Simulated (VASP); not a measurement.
A run of VASP 6.6.1:

File run.py:

```python
from ase.calculators.vasp import Vasp
from ase.dft.bandgap import bandgap
from ase.io import read

atoms = read('ThSb2.cif')
calc = Vasp(
    directory='calc',
    xc='r2scan+rvv10',
    pp='PBE',
    setups='recommended',
    prec='Accurate',
    encut=520,
    ediff=1e-06,
    ismear=-1,
    sigma=0.05,
    lreal='Auto',
    lasph=True,
    nelm=60,
    algo='Normal',
    isif=2,
    lwave=False,
    lcharg=False,
    lmaxmix=6,
    ldautype=1,
    ldauprint=1,
    lmixtau=True,
    maxmix=5,
    ldau_luj={'Th': {'L': 3, 'U': 4, 'J': 1.0}},
    kpts=[6, 6, 3],
    gamma=True,
)
atoms.calc = calc

print('energy (eV):', atoms.get_potential_energy())
print('free energy (eV):', atoms.get_potential_energy(force_consistent=True))
print('forces (eV/A):')
print(atoms.get_forces())
print('stress (eV/A^3, Voigt):', atoms.get_stress())
print('Fermi level (eV):', calc.get_fermi_level())
gap, top, bottom = bandgap(calc)
print('band gap (eV):', gap, 'from (spin, k, band)', top, 'to', bottom)
```

ThSb2.cif

```cif
data_ThSb2
_cell_length_a 4.35300000
_cell_length_b 4.35300000
_cell_length_c 9.17200000
_cell_angle_alpha 90.00000000
_cell_angle_beta 90.00000000
_cell_angle_gamma 90.00000000
_space_group_name_H-M_alt 'P1'
_space_group_name_Hall 'P 1'
_space_group_IT_number 1
loop_
_space_group_symop_operation_xyz
'x,y,z'
loop_
_atom_site_label
_atom_site_type_symbol
_atom_site_symmetry_multiplicity
_atom_site_Wyckoff_symbol
_atom_site_fract_x
_atom_site_fract_y
_atom_site_fract_z
_atom_site_occupancy
Th1 Th 1 a 0.5000000000 0.0000000000 0.7250000000 1
Th2 Th 1 a 0.0000000000 0.5000000000 0.2750000000 1
Sb1 Sb 1 a 0.5000000000 0.0000000000 0.3630000000 1
Sb2 Sb 1 a 0.0000000000 0.5000000000 0.6370000000 1
Sb3 Sb 1 a 0.5000000000 0.5000000000 0.0000000000 1
Sb4 Sb 1 a 0.0000000000 0.0000000000 0.0000000000 1
```

Potentials or basis: VASP PAW PBE potentials, release 64 (Th, Sb).

Run with:

```sh
$ python run.py
```

Hardware: 1 thread of Intel(R) Xeon(R) Platinum 8488C (Sapphire Rapids), on a shared host.

Task: Estimate the wall time of this run.

Result: It took 6.4 min on 1 thread of Intel(R) Xeon(R) Platinum 8488C (Sapphire Rapids), with other jobs on the host, peak memory 0.57 GiB. Counts: scf iterations 24, k points 20.
